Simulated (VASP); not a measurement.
# YS (Fm-3m) in VASP: further runs

The runs below take YS through single point, with r2SCAN.

Program: VASP 6.6.1. These are calculated values, not measurements. Logs are shortened: lines on timing, memory, paths and dates and some standing lists are left out, and cuts for length are marked.

## (1) Starting point

The structure is cubic, space group Fm-3m (No. 225). Conventional cell: a = 5.526 Å, b = 5.526 Å, c = 5.526 Å, α = 90.00°, β = 90.00°, γ = 90.00°. Y (site symmetry m-3m) is surrounded by 6 S at 2.76 Å. S (site symmetry m-3m) is surrounded by 6 Y at 2.76 Å.

## (2) Single point, r2SCAN

The input, POSCAR:

```
YS
1.0
    0.0000000000      2.7630979758      2.7630979758
    2.7630979758      0.0000000000      2.7630979758
    2.7630979758      2.7630979758      0.0000000000
Y S
1 1
Direct
    0.5000000000      0.5000000000      0.5000000000
    0.0000000000      0.0000000000      0.0000000000
```

The input, INCAR.step1:

```
SYSTEM = YS
  PREC = Accurate
  ENCUT = 520
  ISMEAR = 0
  SIGMA = 0.1
  LREAL = .FALSE.
  LASPH = .TRUE.
  NELM = 100
  NBANDS = 16
  GGA = PE
  ALGO = Normal
  EDIFF = 1E-4
  LWAVE = .TRUE.
  LCHARG = .FALSE.
```

The input, INCAR.step2:

```
SYSTEM = YS
  PREC = Accurate
  ENCUT = 520
  EDIFF = 1E-6
  ISMEAR = 0
  SIGMA = 0.1
  LREAL = .FALSE.
  LASPH = .TRUE.
  NELM = 100
  ALGO = Normal
  ISIF = 2
  LWAVE = .FALSE.
  LCHARG = .FALSE.
  METAGGA = R2SCAN
  LMIXTAU = .TRUE.
  NBANDS = 16
  ISTART = 1
```

The input, KPOINTS:

```
Automatic mesh
0
G
  14 14 14
  0 0 0
```

Potentials or basis: VASP PAW PBE potentials, release 64 (Y_sv, S).

Command:

```
> cat potpaw_PBE.64/Y_sv/POTCAR potpaw_PBE.64/S/POTCAR > POTCAR
> cp INCAR.step1 INCAR
> mpirun -np 1 vasp_std > vasp.out
> cp INCAR.step2 INCAR
> mpirun -np 1 vasp_std > vasp.out
```

OUTCAR:

```text
SYSTEM = YS
   PREC = Accurate
   ENCUT = 520
   EDIFF = 1E-6
   ISMEAR = 0
   LREAL = .FALSE.
   LASPH = .TRUE.
   NELM = 100
   ISIF = 2
   METAGGA = R2SCAN
   ISTART = 1

 ion  position               nearest neighbor table
   1  0.500  0.500  0.500-   2 2.76   2 2.76   2 2.76   2 2.76   2 2.76   2 2.76
   2  0.000  0.000  0.000-   1 2.76   1 2.76   1 2.76   1 2.76   1 2.76   1 2.76

  LATTYP: Found a face centered cubic cell.
 ALAT       =     5.5261959516

  Lattice vectors:

 A1 = (   0.0000000000,   2.7630979758,   2.7630979758)
 A2 = (   2.7630979758,   0.0000000000,   2.7630979758)
 A3 = (   2.7630979758,   2.7630979758,   0.0000000000)

Analysis of symmetry for initial positions (statically):
=====================================================================
 Subroutine PRICEL returns:
 Original cell was already a primitive cell.

 Routine SETGRP: Setting up the symmetry group for a
 face centered cubic supercell.

 Subroutine GETGRP returns: Found 48 space group operations
 (whereof 48 operations were pure point group operations)
 out of a pool of 48 trial point group operations.

The static configuration has the point symmetry O_h .

Analysis of symmetry for dynamics (positions and initial velocities):
=====================================================================
 Subroutine PRICEL returns:
 Original cell was already a primitive cell.

 Routine SETGRP: Setting up the symmetry group for a
 face centered cubic supercell.

 Subroutine GETGRP returns: Found 48 space group operations
 (whereof 48 operations were pure point group operations)
 out of a pool of 48 trial point group operations.

The dynamic configuration has the point symmetry O_h .

 Subroutine INISYM returns: Found 48 space group operations
 (whereof 48 operations are pure point group operations),
 and found     1 'primitive' translations

----------------------------------------------------------------------------------------

                                     Primitive cell

  volume of cell :      42.1909

  direct lattice vectors                    reciprocal lattice vectors
     0.000000000  2.763097976  2.763097976    -0.180956305  0.180956305  0.180956305
     2.763097976  0.000000000  2.763097976     0.180956305 -0.180956305  0.180956305
     2.763097976  2.763097976  0.000000000     0.180956305  0.180956305 -0.180956305

  length of vectors
     3.907610632  3.907610632  3.907610632     0.313425514  0.313425514  0.313425514

  position of ions in fractional coordinates (direct lattice)
     0.500000000  0.500000000  0.500000000
     0.000000000  0.000000000  0.000000000

  ion indices of the primitive-cell ions
   primitive index   ion index
                 1           1
                 2           2

----------------------------------------------------------------------------------------

 KPOINTS: Automatic mesh

Automatic generation of k-mesh.
 Grid dimensions read from file:
 generate k-points for:   14   14   14

 Generating k-lattice:

  Cartesian coordinates                     Fractional coordinates (reciprocal lattice)
    -0.012925450  0.012925450  0.012925450     0.071428571  0.000000000  0.000000000
     0.012925450 -0.012925450  0.012925450     0.000000000  0.071428571  0.000000000
     0.012925450  0.012925450 -0.012925450     0.000000000  0.000000000  0.071428571

  Length of vectors
     0.022387537  0.022387537  0.022387537

  Shift w.r.t. Gamma in fractional coordinates (k-lattice)
     0.000000000  0.000000000  0.000000000

 Subroutine IBZKPT returns following result:
 ===========================================

 Found    104 irreducible k-points:

 Following reciprocal coordinates:
            Coordinates               Weight
  0.000000  0.000000  0.000000      1.000000
  0.071429  0.000000  0.000000      8.000000
  0.142857  0.000000  0.000000      8.000000
  0.214286  0.000000  0.000000      8.000000
  0.285714  0.000000  0.000000      8.000000
  0.357143  0.000000  0.000000      8.000000
[... 16 lines left out ...]
  0.214286  0.142857  0.000000     24.000000
  0.285714  0.142857  0.000000     24.000000
 [... further k-points ...]
   k-points           NKPTS =    104   k-points in BZ     NKDIM =    104   number of bands    NBANDS=     16
   number of dos      NEDOS =    301   number of ions     NIONS =      2
   total plane-waves  NPLWV =  27000
   dimension x,y,z NGX =    30 NGY =   30 NGZ =   30
   dimension x,y,z NGXF=    60 NGYF=   60 NGZF=   60
   ions per type =               1   1
   NGX,Y,Z   is equivalent  to a cutoff of  12.76, 12.76, 12.76 a.u.
   NGXF,Y,Z  is equivalent  to a cutoff of  25.53, 25.53, 25.53 a.u.
 SYSTEM =  YS
   PREC   = accura    normal or accurate (medium, high low for compatibility)
   ISTART =      1    job   : 0-new  1-cont  2-samecut
   ICHARG =      0    charge: 1-file 2-atom 10-const
   ISPIN  =      1    spin polarized calculation?
   LNONCOLLINEAR =      F non collinear calculations
   LSORBIT =      F    spin-orbit coupling
   LASPH  =      T    aspherical Exc in radial PAW
   ENCUT  =  520.0 eV  38.22 Ry    6.18 a.u.   7.27  7.27  7.27*2*pi/ulx,y,z
   NELM   =    100;   NELMIN=  2; NELMDL=  0     # of ELM steps
   EDIFF  = 0.1E-05   stopping-criterion for ELM
   LREAL  =      F    real-space projection
   EDIFFG = 0.1E-04   stopping-criterion for IOM
   NSW    =      0    number of steps for IOM
   IBRION =     -1    ionic relax: 0-MD 1-quasi-New 2-CG
   NFREE  =      0    steps in history (QN), initial steepest desc. (CG)
   ISIF   =      2    stress and relaxation
   ISYM   =      2    0-nonsym 1-usesym 2-fastsym
   POTIM  = 0.5000    time-step for ionic-motion
   TEBEG  =    0.0;   TEEND  =   0.0 temperature during run
   PSTRESS=    0.0 pullay stress
   NELECT =      17.0000    total number of electrons
   NUPDOWN=      -1.0000    fix difference up-down
   EMIN   =  10.00;   EMAX   =-10.00  energy-range for DOS
   EFERMI =   0.00;   METHOD = LEGACY
   ISMEAR =     0;   SIGMA  =   0.10  broadening in eV -4-tet -1-fermi 0-gaus
   EFERMI_NEDOS =   21; number of points for ismear=-14 and -15
   IALGO  =     38    algorithm
   IMIX   =      4    mixing-type and parameters
     AMIX     =   0.40;   BMIX     =  1.00
     AMIX_MAG =   1.60;   BMIX_MAG =  1.00
  volume/ion in A,a.u.               =      21.10       142.36
  Fermi-wavevector in a.u.,A,eV,Ry     =   1.209163  2.284987 19.892741  1.462075
  Thomas-Fermi vector in A             =   2.344749
   LORBIT       =      0    0 simple, 1 ext, 2 COOP (PROOUT), +10 PAW based schemes
   METAGGA = R2SCAN    functional components
   LHFCALC =     F    Hartree Fock is set to
   AEXX    =    0.0000 exact exchange contribution
   IVDW    =     0    specifies the selected vdW correction
   LEPSILON=     F    determine dielectric tensor
   LRPA    =     F    only Hartree local field effects (RPA)
 non-spin polarized calculation
 Gauss-broadening in eV      SIGMA  =   0.10
  energy-cutoff  :      520.00
  volume of cell :       42.19
 maximum number of plane-waves:      1158
 NGX is ok and might be reduce to    30
   NGX = 15   NGY = 15   NGZ = 15

 number of electron      16.9999999 magnetization

 Free energy of the ion-electron system (eV)
  ---------------------------------------------------
  ext. energy  EPLUGINS =         0.00000000
  ---------------------------------------------------
  free energy    TOTEN  =       -32.83582394 eV

  energy without entropy =      -32.83013997  energy(sigma->0) =      -32.83298196

 E-fermi :   6.9823     XC(G=0): -10.9576

 val. band max:        6.9719744047   @ k =   0.5000   0.2143   0.0000
 cond. band min:       6.9937122057   @ k =   0.1429   0.0000   0.0000
 fundamental gap:      0.0217378011
 Fermi energy:         6.9823348281

 k-point     1 :       0.0000    0.0000    0.0000
  band No.  band energies     occupation
      1     -38.2141      2.00000
      2     -17.4920      2.00000
      3     -17.4920      2.00000
      4     -17.4920      2.00000
      5      -9.0551      2.00000
      6       3.0311      2.00000
[... 8 lines left out ...]
     15      14.1143      0.00000
     16      19.4711      0.00000

 k-point     2 :       0.0714    0.0000    0.0000
  band No.  band energies     occupation
      1     -38.2127      2.00000
      2     -17.5140      2.00000
      3     -17.4934      2.00000
      4     -17.4934      2.00000
      5      -8.9985      2.00000
      6       2.7523      2.00000
[... 8 lines left out ...]
     15      14.3513      0.00000
     16      18.9990      0.00000

 k-point     3 :       0.1429    0.0000    0.0000
  band No.  band energies     occupation
      1     -38.2089      2.00000
      2     -17.5750      2.00000
      3     -17.4974      2.00000
      4     -17.4974      2.00000
      5      -8.8379      2.00000
      6       2.0919      2.00000
[... 8 lines left out ...]
     15      14.9593      0.00000
     16      18.0434      0.00000

 k-point     4 :       0.2143    0.0000    0.0000
  band No.  band energies     occupation
      1     -38.2034      2.00000
      2     -17.6606      2.00000
      3     -17.5032      2.00000
      4     -17.5032      2.00000
      5      -8.5997      2.00000
      6       1.3122      2.00000
[... 8 lines left out ...]
     15      15.3964      0.00000
     16      17.3369      0.00000

 k-point     5 :       0.2857    0.0000    0.0000
  band No.  band energies     occupation
      1     -38.1972      2.00000
      2     -17.7527      2.00000
      3     -17.5096      2.00000
      4     -17.5096      2.00000
      5      -8.3245      2.00000
      6       0.5729      2.00000
[... 8 lines left out ...]
     15      15.1601      0.00000
     16      16.0714      0.00000

 k-point     6 :       0.3571    0.0000    0.0000
  band No.  band energies     occupation
      1     -38.1917      2.00000
      2     -17.8332      2.00000
      3     -17.5154      2.00000
      4     -17.5154      2.00000
      5      -8.0635      2.00000
      6      -0.0305      2.00000
[... 8 lines left out ...]
     15      14.8440      0.00000
     16      14.8440      0.00000

 k-point     7 :       0.4286    0.0000    0.0000
  band No.  band energies     occupation
      1     -38.1879      2.00000
      2     -17.8876      2.00000
      3     -17.5194      2.00000
      4     -17.5194      2.00000
      5      -7.8734      2.00000
      6      -0.4278      2.00000
[... 8 lines left out ...]
     15      13.8335      0.00000
     16      13.8336      0.00000

 k-point     8 :       0.5000    0.0000    0.0000
  band No.  band energies     occupation
      1     -38.1865      2.00000
      2     -17.9068      2.00000
      3     -17.5208      2.00000
      4     -17.5208      2.00000
      5      -7.8033      2.00000
      6      -0.5671      2.00000
[... 8 lines left out ...]
     15      13.3266      0.00000
     16      13.3266      0.00000

 k-point     9 :       0.0714    0.0714    0.0000
  band No.  band energies     occupation
      1     -38.2123      2.00000
      2     -17.5134      2.00000
      3     -17.4977      2.00000
      4     -17.4977      2.00000
      5      -8.9815      2.00000
      6       2.5292      2.00000
[... 8 lines left out ...]
     15      14.4291      0.00000
     16      18.8585      0.00000
[... 172 lines left out ...]
 k-point    19 :      -0.2143    0.0714    0.0000
  band No.  band energies     occupation
      1     -38.2004      2.00000
      2     -17.6932      2.00000
      3     -17.5234      2.00000
      4     -17.4997      2.00000
      5      -8.4862      2.00000
      6       0.9667      2.00000
[... 8 lines left out ...]
     15      15.3841      0.00000
     16      16.2171      0.00000

 k-point    20 :      -0.1429    0.0714    0.0000
  band No.  band energies     occupation
      1     -38.2062      2.00000
      2     -17.6089      2.00000
      3     -17.5143      2.00000
      4     -17.4945      2.00000
      5      -8.7281      2.00000
      6       1.6605      2.00000
[... 8 lines left out ...]
     15      15.3241      0.00000
     16      17.0579      0.00000

 k-point    21 :      -0.0714    0.0714    0.0000
  band No.  band energies     occupation
      1     -38.2105      2.00000
      2     -17.5443      2.00000
      3     -17.5036      2.00000
      4     -17.4923      2.00000
      5      -8.9091      2.00000
      6       2.3128      2.00000
[... 8 lines left out ...]
     15      14.7157      0.00000
     16      18.1977      0.00000

 k-point    22 :       0.1429    0.1429    0.0000
  band No.  band energies     occupation
      1     -38.2072      2.00000
      2     -17.5693      2.00000
      3     -17.5138      2.00000
      4     -17.5138      2.00000
      5      -8.7941      2.00000
      6       1.6090      2.00000
[... 8 lines left out ...]
     15      15.2656      0.00000
     16      17.6861      0.00000

 k-point    23 :       0.2143    0.1429    0.0000
  band No.  band energies     occupation
      1     -38.2031      2.00000
      2     -17.6218      2.00000
      3     -17.5240      2.00000
      4     -17.5199      2.00000
      5      -8.6496      2.00000
      6       1.1574      2.00000
[... 8 lines left out ...]
     15      15.7852      0.00000
     16      16.8729      0.00000

 k-point    24 :       0.2857    0.1429    0.0000
  band No.  band energies     occupation
      1     -38.1978      2.00000
      2     -17.6950      2.00000
      3     -17.5329      2.00000
      4     -17.5259      2.00000
      5      -8.4530      2.00000
      6       0.7226      2.00000
[... 8 lines left out ...]
     15      15.3743      0.00000
     16      16.0952      0.00000

 [... further k-points ...]

------------------------ aborting loop because EDIFF is reached ----------------------------------------

  FORCE on cell =-STRESS in cart. coord.  units (eV):
  Direction    XX          YY          ZZ          XY          YZ          ZX
  --------------------------------------------------------------------------------------
  -------------------------------------------------------------------------------------
  Total       -0.0217363     -0.0217363     -0.0217363      0.0000000     -0.0000000      0.0000000
  in kB       -0.8254230     -0.8254230     -0.8254230      0.0000000     -0.0000000      0.0000000
  external PRESSURE =      -0.8254230 kB  Pullay stress =       0.0000000 kB

 VOLUME and BASIS-vectors are now :
 -----------------------------------------------------------------------------
  energy-cutoff  :      520.00
  volume of cell :       42.19
      direct lattice vectors                 reciprocal lattice vectors
     0.000000000  2.763097976  2.763097976    -0.180956305  0.180956305  0.180956305
     2.763097976  0.000000000  2.763097976     0.180956305 -0.180956305  0.180956305
     2.763097976  2.763097976  0.000000000     0.180956305  0.180956305 -0.180956305

 POSITION                                       TOTAL-FORCE (eV/Angst)
 -----------------------------------------------------------------------------------
      2.76310      2.76310      2.76310        -0.000000      0.000000      0.000000
      0.00000      0.00000      0.00000         0.000000     -0.000000     -0.000000
 -----------------------------------------------------------------------------------
    total drift:                                0.000000     -0.000000      0.000000

  FREE ENERGIE OF THE ION-ELECTRON SYSTEM (eV)
  ---------------------------------------------------
  free  energy   TOTEN  =       -32.8358239439 eV

  energy  without entropy=      -32.8301399718  energy(sigma->0) =      -32.83298196
```

Wall time 5.1 min (1 thread of Intel Xeon Platinum 8488C (Sapphire Rapids), shared host); peak memory 0.23 GiB.

Results:

| Property | Result |
| --- | --- |
| Free energy | -32.8358 eV |
| Pressure | -0.1 GPa |
| Band gap on the k mesh | none (metal or under the smearing width) |

Caveat: the PAW data sets were made with another functional, which shifts forces and pressure a little.

## (3) Single point, r2SCAN

POSCAR is that of step 2.

The input, INCAR.step1:

```
PREC = Accurate
ENCUT = 520
ISMEAR = 0
SIGMA = 0.1
LREAL = False
LASPH = True
NELM = 100
NBANDS = 16
GGA = PE
ALGO = Normal
EDIFF = 1E-4
LWAVE = True
LCHARG = False
```

The input, INCAR.step2:

```
PREC = Accurate
ENCUT = 520
EDIFF = 1E-6
ISMEAR = 0
SIGMA = 0.1
LREAL = False
LASPH = True
NELM = 100
ALGO = Normal
ISIF = 2
LWAVE = False
LCHARG = True
METAGGA = R2SCAN
LMIXTAU = True
LELF = True
LVHAR = True
NBANDS = 16
ISTART = 1
```

The input, KPOINTS:

```
regular mesh
0
Gamma
  14 14 14
```

Potentials or basis: VASP PAW PBE potentials, release 64 (Y_sv, S).

Command:

```
> cat potpaw_PBE.64/Y_sv/POTCAR potpaw_PBE.64/S/POTCAR > POTCAR
> cp INCAR.step1 INCAR
> mpirun -np 1 vasp_std > vasp.out
> cp INCAR.step2 INCAR
> mpirun -np 1 vasp_std > vasp.out
```

It took 4.8 min on 1 thread of Intel Xeon Platinum 8259CL at 2.50GHz (Skylake/Cascade Lake), shared host; peak memory 0.23 GiB.

Results (log left out):

```
Free energy            : -32.8358 eV
Pressure               : -0.1 GPa
Band gap on the k mesh : none (metal or under the smearing width)
```

Levels at points of the mesh, in eV from the Fermi level:
```csv
k point,band 7,band 8,band 9,band 10,band 11,band 12
"(0.00, 0.00, 0.00)",-3.95,-3.95,-0.19,-0.19,-0.19,0.67
"(0.50, 0.00, 0.00)",-5.73,-5.73,2.08,2.72,2.81,2.81
"(0.50, 0.50, 0.00)",-4.67,-4.67,-2.35,1.91,3.41,3.80
```

Caveat: the PAW data sets were made with another functional, which shifts forces and pressure a little.
